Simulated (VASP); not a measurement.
# MgSc (Pm-3m) in VASP: notebook

The runs below take MgSc through single point, with r2SCAN.

All numbers are computed with VASP 6.6.1; they aren't measurements. Logs are shortened: lines on timing, memory, paths and dates and some standing lists are left out, and cuts for length are marked.

### Step 1. The cell of the first run

It takes space group Pm-3m (No. 221, cubic). The conventional cell has a = 3.266 Å, b = 3.266 Å, c = 3.266 Å, α = 90.00°, β = 90.00°, γ = 90.00°. Within 3.7 Å of Mg (site symmetry m-3m) lie 8 Sc at 2.83 Å and 6 Mg at 3.27 Å. Within 3.7 Å of Sc (site symmetry m-3m) lie 8 Mg at 2.83 Å and 6 Sc at 3.27 Å.

### Step 2. Single point, r2SCAN

Contents of POSCAR:

```
MgSc
1.0
    3.2662185647      0.0000000000      0.0000000000
    0.0000000000      3.2662185647      0.0000000000
    0.0000000000      0.0000000000      3.2662185647
Mg Sc
1 1
Direct
    0.0000000000      0.0000000000      0.0000000000
    0.5000000000      0.5000000000      0.5000000000
```

Contents of INCAR.step1:

```
PREC = Accurate ; ENCUT = 520
ISMEAR = 0 ; SIGMA = 0.1
LREAL = F ; LASPH = T
NELM = 60 ; NBANDS = 14
GGA = PE ; ALGO = Normal
EDIFF = 1E-4 ; LWAVE = T
LCHARG = F
```

Contents of INCAR.step2:

```
PREC = Accurate ; ENCUT = 520
EDIFF = 1E-6 ; ISMEAR = 0
SIGMA = 0.1 ; LREAL = F
LASPH = T ; NELM = 60
ALGO = Normal ; ISIF = 2
LWAVE = F ; LCHARG = F
METAGGA = R2SCAN ; LMIXTAU = T
NBANDS = 14 ; ISTART = 1
```

Contents of KPOINTS:

```
Automatic mesh
0
Gamma
  12 12 12
```

Potentials or basis: VASP PAW PBE potentials, release 64 (Mg, Sc_sv).

Run with:

```sh
> cat potpaw_PBE.64/Mg/POTCAR potpaw_PBE.64/Sc_sv/POTCAR > POTCAR
> cp INCAR.step1 INCAR
> mpirun -np 1 vasp_std > vasp.out
> cp INCAR.step2 INCAR
> mpirun -np 1 vasp_std > vasp.out
```

OUTCAR:

```text
PREC = Accurate
   ENCUT = 520
   EDIFF = 1E-6
   ISMEAR = 0
   LREAL = F
   LASPH = T
   NELM = 60
   ISIF = 2
   METAGGA = R2SCAN
   ISTART = 1

 ion  position               nearest neighbor table
   1  0.000  0.000  0.000-   2 2.83   2 2.83   2 2.83   2 2.83   2 2.83   2 2.83   2 2.83   2 2.83

   2  0.500  0.500  0.500-   1 2.83   1 2.83   1 2.83   1 2.83   1 2.83   1 2.83   1 2.83   1 2.83

  LATTYP: Found a simple cubic cell.
 ALAT       =     3.2662185647

  Lattice vectors:

 A1 = (   3.2662185647,   0.0000000000,   0.0000000000)
 A2 = (   0.0000000000,   3.2662185647,   0.0000000000)
 A3 = (   0.0000000000,   0.0000000000,   3.2662185647)

Analysis of symmetry for initial positions (statically):
=====================================================================
 Subroutine PRICEL returns:
 Original cell was already a primitive cell.

 Routine SETGRP: Setting up the symmetry group for a
 simple cubic supercell.

 Subroutine GETGRP returns: Found 48 space group operations
 (whereof 48 operations were pure point group operations)
 out of a pool of 48 trial point group operations.

The static configuration has the point symmetry O_h .

Analysis of symmetry for dynamics (positions and initial velocities):
=====================================================================
 Subroutine PRICEL returns:
 Original cell was already a primitive cell.

 Routine SETGRP: Setting up the symmetry group for a
 simple cubic supercell.

 Subroutine GETGRP returns: Found 48 space group operations
 (whereof 48 operations were pure point group operations)
 out of a pool of 48 trial point group operations.

The dynamic configuration has the point symmetry O_h .

 Subroutine INISYM returns: Found 48 space group operations
 (whereof 48 operations are pure point group operations),
 and found     1 'primitive' translations

----------------------------------------------------------------------------------------

                                     Primitive cell

  volume of cell :      34.8446

  direct lattice vectors                    reciprocal lattice vectors
     3.266218565  0.000000000  0.000000000     0.306164447  0.000000000  0.000000000
     0.000000000  3.266218565  0.000000000     0.000000000  0.306164447  0.000000000
     0.000000000  0.000000000  3.266218565     0.000000000  0.000000000  0.306164447

  length of vectors
     3.266218565  3.266218565  3.266218565     0.306164447  0.306164447  0.306164447

  position of ions in fractional coordinates (direct lattice)
     0.000000000  0.000000000  0.000000000
     0.500000000  0.500000000  0.500000000

  ion indices of the primitive-cell ions
   primitive index   ion index
                 1           1
                 2           2

----------------------------------------------------------------------------------------

 KPOINTS: Automatic mesh

Automatic generation of k-mesh.
 Grid dimensions read from file:
 generate k-points for:   12   12   12

 Generating k-lattice:

  Cartesian coordinates                     Fractional coordinates (reciprocal lattice)
     0.025513704  0.000000000  0.000000000     0.083333333  0.000000000  0.000000000
     0.000000000  0.025513704  0.000000000     0.000000000  0.083333333  0.000000000
     0.000000000  0.000000000  0.025513704     0.000000000  0.000000000  0.083333333

  Length of vectors
     0.025513704  0.025513704  0.025513704

  Shift w.r.t. Gamma in fractional coordinates (k-lattice)
     0.000000000  0.000000000  0.000000000

 Subroutine IBZKPT returns following result:
 ===========================================

 Found     84 irreducible k-points:

 Following reciprocal coordinates:
            Coordinates               Weight
  0.000000  0.000000  0.000000      1.000000
  0.083333  0.000000  0.000000      6.000000
  0.166667  0.000000  0.000000      6.000000
  0.250000  0.000000  0.000000      6.000000
  0.333333  0.000000  0.000000      6.000000
  0.416667  0.000000  0.000000      6.000000
[... 16 lines left out ...]
  0.333333  0.333333  0.000000     12.000000
  0.416667  0.333333  0.000000     24.000000
 [... further k-points ...]
   k-points           NKPTS =     84   k-points in BZ     NKDIM =     84   number of bands    NBANDS=     14
   number of dos      NEDOS =    301   number of ions     NIONS =      2
   total plane-waves  NPLWV =  13824
   dimension x,y,z NGX =    24 NGY =   24 NGZ =   24
   dimension x,y,z NGXF=    48 NGYF=   48 NGZF=   48
   ions per type =               1   1
   NGX,Y,Z   is equivalent  to a cutoff of  12.22, 12.22, 12.22 a.u.
   NGXF,Y,Z  is equivalent  to a cutoff of  24.43, 24.43, 24.43 a.u.
 SYSTEM =  unknown system
   PREC   = accura    normal or accurate (medium, high low for compatibility)
   ISTART =      1    job   : 0-new  1-cont  2-samecut
   ICHARG =      0    charge: 1-file 2-atom 10-const
   ISPIN  =      1    spin polarized calculation?
   LNONCOLLINEAR =      F non collinear calculations
   LSORBIT =      F    spin-orbit coupling
   LASPH  =      T    aspherical Exc in radial PAW
   ENCUT  =  520.0 eV  38.22 Ry    6.18 a.u.   6.07  6.07  6.07*2*pi/ulx,y,z
   NELM   =     60;   NELMIN=  2; NELMDL=  0     # of ELM steps
   EDIFF  = 0.1E-05   stopping-criterion for ELM
   LREAL  =      F    real-space projection
   EDIFFG = 0.1E-04   stopping-criterion for IOM
   NSW    =      0    number of steps for IOM
   IBRION =     -1    ionic relax: 0-MD 1-quasi-New 2-CG
   NFREE  =      0    steps in history (QN), initial steepest desc. (CG)
   ISIF   =      2    stress and relaxation
   ISYM   =      2    0-nonsym 1-usesym 2-fastsym
   POTIM  = 0.5000    time-step for ionic-motion
   TEBEG  =    0.0;   TEEND  =   0.0 temperature during run
   PSTRESS=    0.0 pullay stress
   NELECT =      13.0000    total number of electrons
   NUPDOWN=      -1.0000    fix difference up-down
   EMIN   =  10.00;   EMAX   =-10.00  energy-range for DOS
   EFERMI =   0.00;   METHOD = LEGACY
   ISMEAR =     0;   SIGMA  =   0.10  broadening in eV -4-tet -1-fermi 0-gaus
   EFERMI_NEDOS =   21; number of points for ismear=-14 and -15
   IALGO  =     38    algorithm
   IMIX   =      4    mixing-type and parameters
     AMIX     =   0.40;   BMIX     =  1.00
     AMIX_MAG =   1.60;   BMIX_MAG =  1.00
  volume/ion in A,a.u.               =      17.42       117.57
  Fermi-wavevector in a.u.,A,eV,Ry     =   1.178539  2.227116 18.897876  1.388955
  Thomas-Fermi vector in A             =   2.314866
   LORBIT       =      0    0 simple, 1 ext, 2 COOP (PROOUT), +10 PAW based schemes
   METAGGA = R2SCAN    functional components
   LHFCALC =     F    Hartree Fock is set to
   AEXX    =    0.0000 exact exchange contribution
   IVDW    =     0    specifies the selected vdW correction
   LEPSILON=     F    determine dielectric tensor
   LRPA    =     F    only Hartree local field effects (RPA)
 non-spin polarized calculation
 Gauss-broadening in eV      SIGMA  =   0.10
  energy-cutoff  :      520.00
  volume of cell :       34.84
 maximum number of plane-waves:       968
   NGX = 13   NGY = 13   NGZ = 13

 number of electron      12.9999996 magnetization

 Free energy of the ion-electron system (eV)
  ---------------------------------------------------
  ext. energy  EPLUGINS =         0.00000000
  ---------------------------------------------------
  free energy    TOTEN  =       -14.88379709 eV

  energy without entropy =      -14.87326507  energy(sigma->0) =      -14.87853108

 E-fermi :   4.8195     XC(G=0): -11.1373

 val. band max:        4.7300911126   @ k =   0.5000   0.5000   0.0000
 cond. band min:       4.8308831514   @ k =   0.2500   0.1667   0.0000
 fundamental gap:      0.1007920389
 Fermi energy:         4.8195243149

 k-point     1 :       0.0000    0.0000    0.0000
  band No.  band energies     occupation
      1     -46.1911      2.00000
      2     -23.7990      2.00000
      3     -23.7990      2.00000
      4     -23.7990      2.00000
      5      -2.3125      2.00000
      6       4.4626      2.00000
      7       4.4626      2.00000
      8       8.4690      0.00000
      9       8.4690      0.00000
     10       8.4690      0.00000
     11      12.0221      0.00000
     12      12.0221      0.00000
     13      12.0221      0.00000
     14      15.5334      0.00000

 k-point     2 :       0.0833    0.0000    0.0000
  band No.  band energies     occupation
      1     -46.1896      2.00000
      2     -23.8167      2.00000
      3     -23.7975      2.00000
      4     -23.7975      2.00000
      5      -2.1943      2.00000
      6       4.4461      2.00000
      7       4.5173      1.99998
      8       8.2936      0.00000
      9       8.2936      0.00000
     10       8.4832      0.00000
     11      11.5145      0.00000
     12      12.2679      0.00000
     13      12.2679      0.00000
     14      15.3259      0.00000

 k-point     3 :       0.1667    0.0000    0.0000
  band No.  band energies     occupation
      1     -46.1853      2.00000
      2     -23.8648      2.00000
      3     -23.7934      2.00000
      4     -23.7934      2.00000
      5      -1.8461      2.00000
      6       4.3358      2.00000
      7       4.6737      1.96083
      8       7.8925      0.00000
      9       7.8925      0.00000
     10       8.5226      0.00000
     11      10.6234      0.00000
     12      12.8818      0.00000
     13      12.8818      0.00000
     14      14.7678      0.00000
[... 324 lines left out ...]
 k-point    23 :       0.3333    0.3333    0.0000
  band No.  band energies     occupation
      1     -46.1565      2.00000
      2     -23.9715      2.00000
      3     -23.9644      2.00000
      4     -23.7652      2.00000
      5       0.9130      2.00000
      6       3.8522      2.00000
      7       4.6496      1.98372
      8       6.1320      0.00000
      9       7.2753      0.00000
     10       7.4517      0.00000
     11       9.8038      0.00000
     12      11.8244      0.00000
     13      13.7493      0.00000
     14      16.8503      0.00000

 k-point    24 :       0.4167    0.3333    0.0000
  band No.  band energies     occupation
      1     -46.1523      2.00000
      2     -24.0124      2.00000
      3     -23.9614      2.00000
      4     -23.7610      2.00000
      5       1.5508      2.00000
      6       3.3673      2.00000
      7       4.9102      0.19979
      8       5.8849      0.00000
      9       7.1200      0.00000
     10       7.4407      0.00000
     11       9.6755      0.00000
     12      11.9180      0.00000
     13      13.3725      0.00000
     14      17.3465      0.00000

 [... further k-points ...]
[... 5 lines left out ...]
  --------------------------------------------------------------------------------------
  -------------------------------------------------------------------------------------
  Total        5.4784674      5.4784674      5.4784674     -0.0000000     -0.0000000      0.0000000
  in kB      251.9033455    251.9033455    251.9033455     -0.0000000     -0.0000000      0.0000000
  external PRESSURE =     251.9033455 kB  Pullay stress =       0.0000000 kB

 VOLUME and BASIS-vectors are now :
 -----------------------------------------------------------------------------
  energy-cutoff  :      520.00
  volume of cell :       34.84
      direct lattice vectors                 reciprocal lattice vectors
     3.266218565  0.000000000  0.000000000     0.306164447  0.000000000  0.000000000
     0.000000000  3.266218565  0.000000000     0.000000000  0.306164447  0.000000000
     0.000000000  0.000000000  3.266218565     0.000000000  0.000000000  0.306164447

 POSITION                                       TOTAL-FORCE (eV/Angst)
 -----------------------------------------------------------------------------------
      0.00000      0.00000      0.00000         0.000000      0.000000      0.000000
      1.63311      1.63311      1.63311         0.000000      0.000000      0.000000
 -----------------------------------------------------------------------------------
    total drift:                                0.000000     -0.000000     -0.000000

  FREE ENERGIE OF THE ION-ELECTRON SYSTEM (eV)
  ---------------------------------------------------
  free  energy   TOTEN  =       -14.8837970898 eV

  energy  without entropy=      -14.8732650745  energy(sigma->0) =      -14.87853108
```

It took 98 s on 1 thread of Intel Xeon 8259CL, shared host; peak memory 0.18 GiB.

What came out:

| Quantity | Value |
| --- | --- |
| Free energy | -14.8838 eV |
| Pressure | 25.2 GPa |
| Band gap on the k mesh | zero (an odd number of electrons rules out a gap without spin polarisation) |

Levels at points of the mesh, in eV from the Fermi level:
| k point | band 3 | band 4 | band 5 | band 6 | band 7 | band 8 | band 9 | band 10 | band 11 | band 12 |
| --- | --- | --- | --- | --- | --- | --- | --- | --- | --- | --- |
| (0.00, 0.00, 0.00) | -28.62 | -28.62 | -7.13 | -0.36 | -0.36 | 3.65 | 3.65 | 3.65 | 7.20 | 7.20 |
| (0.50, 0.00, 0.00) | -28.60 | -28.60 | -3.61 | -3.34 | 0.64 | 1.95 | 1.95 | 3.87 | 5.05 | 7.74 |
| (0.50, 0.50, 0.00) | -28.84 | -28.57 | -2.67 | -0.34 | -0.09 | -0.09 | 2.33 | 2.33 | 4.68 | 6.69 |
| (0.50, 0.50, 0.50) | -28.81 | -28.81 | -1.38 | -1.38 | -1.38 | 4.14 | 4.14 | 4.14 | 4.76 | 4.76 |

Caveat: the cell stands under pressure; the PAW data sets were made with another functional, which shifts forces and pressure a little.

### Step 3. Single point, r2SCAN

This run uses another cell than the first one, of 12.48 Å³/atom.

Contents of POSCAR:

```
MgSc
1.0
    2.9227033671      0.0000000000      0.0000000000
    0.0000000000      2.9227033671      0.0000000000
    0.0000000000      0.0000000000      2.9227033671
Mg Sc
1 1
Direct
    0.0000000000      0.0000000000      0.0000000000
    0.5000000000      0.5000000000      0.5000000000
```

Contents of INCAR.step1:

```
SYSTEM = MgSc
ALGO = Normal
EDIFF = 1E-4
ENCUT = 520
GGA = PE
ISMEAR = 0
LASPH = .TRUE.
LCHARG = .FALSE.
LREAL = .FALSE.
LWAVE = .TRUE.
NBANDS = 14
NELM = 60
PREC = Accurate
SIGMA = 0.1
```

Contents of INCAR.step2:

```
SYSTEM = MgSc
ALGO = Normal
EDIFF = 1E-7
ENCUT = 520
ISIF = 2
ISMEAR = 0
ISTART = 1
LASPH = .TRUE.
LCHARG = .FALSE.
LMIXTAU = .TRUE.
LREAL = .FALSE.
LWAVE = .FALSE.
METAGGA = R2SCAN
NBANDS = 14
NELM = 60
PREC = Accurate
SIGMA = 0.1
```

Contents of KPOINTS:

```
k-points
0
G
  14 14 14
  0 0 0
```

Potentials or basis: VASP PAW PBE potentials, release 64 (Mg, Sc_sv).

Run with:

```sh
> cat potpaw_PBE.64/Mg/POTCAR potpaw_PBE.64/Sc_sv/POTCAR > POTCAR
> cp INCAR.step1 INCAR
> mpirun -np 1 vasp_std > vasp.out
> cp INCAR.step2 INCAR
> mpirun -np 1 vasp_std > vasp.out
```

Run time: 2.1 min. Hardware: 1 thread of Intel Xeon 8259CL, shared host; peak memory 0.18 GiB.

The run converged. Its results:

| Property | Result |
| --- | --- |
| Free energy | -11.6922 eV |
| Pressure | 90.7 GPa |
| Band gap on the k mesh | zero (an odd number of electrons rules out a gap without spin polarisation) |

Levels at points of the mesh, in eV from the Fermi level:
```csv
k point,band 5,band 6,band 7,band 8,band 9,band 10
"(0.00, 0.00, 0.00)",-7.81,-1.14,-1.14,4.93,4.93,4.93
"(0.50, 0.00, 0.00)",-3.84,-2.79,0.37,2.47,2.47,5.30
"(0.50, 0.50, 0.00)",-3.51,-0.40,0.96,0.96,2.82,2.82
"(0.50, 0.50, 0.50)",-2.08,-2.08,-2.08,6.20,6.20,6.20
```

Caveat: the cell stands under pressure; the PAW data sets were made with another functional, which shifts forces and pressure a little.

### Step 4. Single point, r2SCAN

This run uses another cell than the first one, of 19.65 Å³/atom.

Contents of POSCAR:

```
MgSc
1.0
    3.4000995335      0.0000000000      0.0000000000
    0.0000000000      3.4000995335      0.0000000000
    0.0000000000      0.0000000000      3.4000995335
Mg Sc
1 1
Direct
    0.0000000000      0.0000000000      0.0000000000
    0.5000000000      0.5000000000      0.5000000000
```

Contents of INCAR.step1:

```
SYSTEM = MgSc
  PREC = Accurate
  ENCUT = 520
  ISMEAR = 0
  SIGMA = 0.1
  LREAL = .FALSE.
  LASPH = .TRUE.
  NELM = 60
  NBANDS = 14
  GGA = PE
  ALGO = Normal
  EDIFF = 1E-4
  LWAVE = .TRUE.
  LCHARG = .FALSE.
```

Contents of INCAR.step2:

```
SYSTEM = MgSc
  PREC = Accurate
  ENCUT = 520
  EDIFF = 1E-6
  ISMEAR = 0
  SIGMA = 0.1
  LREAL = .FALSE.
  LASPH = .TRUE.
  NELM = 60
  ALGO = Normal
  ISIF = 2
  LWAVE = .FALSE.
  LCHARG = .FALSE.
  METAGGA = R2SCAN
  LMIXTAU = .TRUE.
  NBANDS = 14
  ISTART = 1
```

Contents of KPOINTS:

```
Automatic mesh
0
G
  12 12 12
  0 0 0
```

Run with:

```sh
> cat potpaw_PBE.64/Mg/POTCAR potpaw_PBE.64/Sc_sv/POTCAR > POTCAR
> cp INCAR.step1 INCAR
> mpirun -np 1 vasp_std > vasp.out
> cp INCAR.step2 INCAR
> mpirun -np 1 vasp_std > vasp.out
```

Wall time 3.5 min (1 thread of Intel Xeon 8259CL, shared host); peak memory 0.2 GiB.

It converged, with:

```yaml
Free_energy: -15.3900 eV
Pressure: 12.0 GPa
Band_gap_on_the_k_mesh: zero (an odd number of electrons rules out a gap without spin polarisation)
```

Levels at points of the mesh, in eV from the Fermi level:
```
           k point  band 4  band 5  band 6  band 7  band 8  band 9  band 10  band 11
(0.00, 0.00, 0.00)  -29.03   -6.81   -0.20   -0.20    3.20    3.20     3.20     6.41
(0.50, 0.00, 0.00)  -29.02   -3.48   -3.37    0.64    1.74    1.74     3.38     4.37
(0.50, 0.50, 0.00)  -29.01   -2.45   -0.35   -0.29   -0.29    2.10     2.10     4.08
(0.50, 0.50, 0.50)  -29.16   -1.20   -1.20   -1.20    3.61    3.61     3.61     4.14
```

Caveat: the cell stands under pressure; the PAW data sets were made with another functional, which shifts forces and pressure a little.

### Step 5. Single point, r2SCAN

This run uses another cell than the first one, of 14.81 Å³/atom.

Contents of POSCAR:

```
MgSc
1.0
    3.0943050695      0.0000000000      0.0000000000
    0.0000000000      3.0943050695      0.0000000000
    0.0000000000      0.0000000000      3.0943050695
Mg Sc
1 1
Direct
    0.0000000000      0.0000000000      0.0000000000
    0.5000000000      0.5000000000      0.5000000000
```

Contents of INCAR.step1:

```
SYSTEM = MgSc
PREC = Accurate
ENCUT = 520
ISMEAR = 0
SIGMA = 0.1
LREAL = .FALSE.
LASPH = .TRUE.
NELM = 60
NBANDS = 14
GGA = PE
ALGO = Normal
EDIFF = 1E-4
LWAVE = .TRUE.
LCHARG = .FALSE.
```

Contents of INCAR.step2:

```
SYSTEM = MgSc
PREC = Accurate
ENCUT = 520
EDIFF = 1E-6
ISMEAR = 0
SIGMA = 0.1
LREAL = .FALSE.
LASPH = .TRUE.
NELM = 60
ALGO = Normal
ISIF = 2
LWAVE = .FALSE.
LCHARG = .TRUE.
METAGGA = R2SCAN
LMIXTAU = .TRUE.
LELF = .TRUE.
LVHAR = .TRUE.
NBANDS = 14
ISTART = 1
```

Contents of KPOINTS:

```
Automatic mesh
0
G
  14 14 14
  0 0 0
```

Run with:

```sh
> cat potpaw_PBE.64/Mg/POTCAR potpaw_PBE.64/Sc_sv/POTCAR > POTCAR
> cp INCAR.step1 INCAR
> mpirun -np 1 vasp_std > vasp.out
> cp INCAR.step2 INCAR
> mpirun -np 1 vasp_std > vasp.out
```

It took 2.6 min on 1 thread of Intel Xeon 8259CL, shared host; peak memory 0.19 GiB.

It converged, with:

```
Free energy            : -13.6911 eV
Pressure               : 50.4 GPa
Band gap on the k mesh : zero (an odd number of electrons rules out a gap without spin polarisation)
```

Levels at points of the mesh, in eV from the Fermi level:
| k point | band 4 | band 5 | band 6 | band 7 | band 8 | band 9 | band 10 | band 11 |
| --- | --- | --- | --- | --- | --- | --- | --- | --- |
| (0.00, 0.00, 0.00) | -28.07 | -7.54 | -0.68 | -0.68 | 4.27 | 4.27 | 4.27 | 8.41 |
| (0.50, 0.00, 0.00) | -28.03 | -3.77 | -3.21 | 0.55 | 2.21 | 2.21 | 4.55 | 6.06 |
| (0.50, 0.50, 0.00) | -27.99 | -3.05 | -0.36 | 0.29 | 0.29 | 2.59 | 2.59 | 5.55 |
| (0.50, 0.50, 0.50) | -28.39 | -1.70 | -1.70 | -1.70 | 4.99 | 4.99 | 4.99 | 5.66 |

Caveat: the cell stands under pressure; the PAW data sets were made with another functional, which shifts forces and pressure a little.

### Step 6. Summary

```tsv
cell	k mesh	gap on the mesh (eV)	pressure (GPa)
a = 3.266 Å, 2 atoms	12 × 12 × 12	none	25.2
a = 2.923 Å, 2 atoms	14 × 14 × 14	none	90.7
a = 3.400 Å, 2 atoms	12 × 12 × 12	none	12.0
a = 3.094 Å, 2 atoms	14 × 14 × 14	none	50.4
```

Alike in all rows: task single point; level r2SCAN; potentials or basis VASP PAW PBE potentials, release 64 (Mg, Sc_sv); no spin polarisation; cutoff (eV) 520; smearing gaussian 0.1 eV.

Caveats: the cell stands under pressure; the PAW data sets were made with another functional, which shifts forces and pressure a little.

Absolute energies hang on the potentials; compare differences alone.

The gap in the log of VASP goes by the Fermi energy; the results here count the filled bands.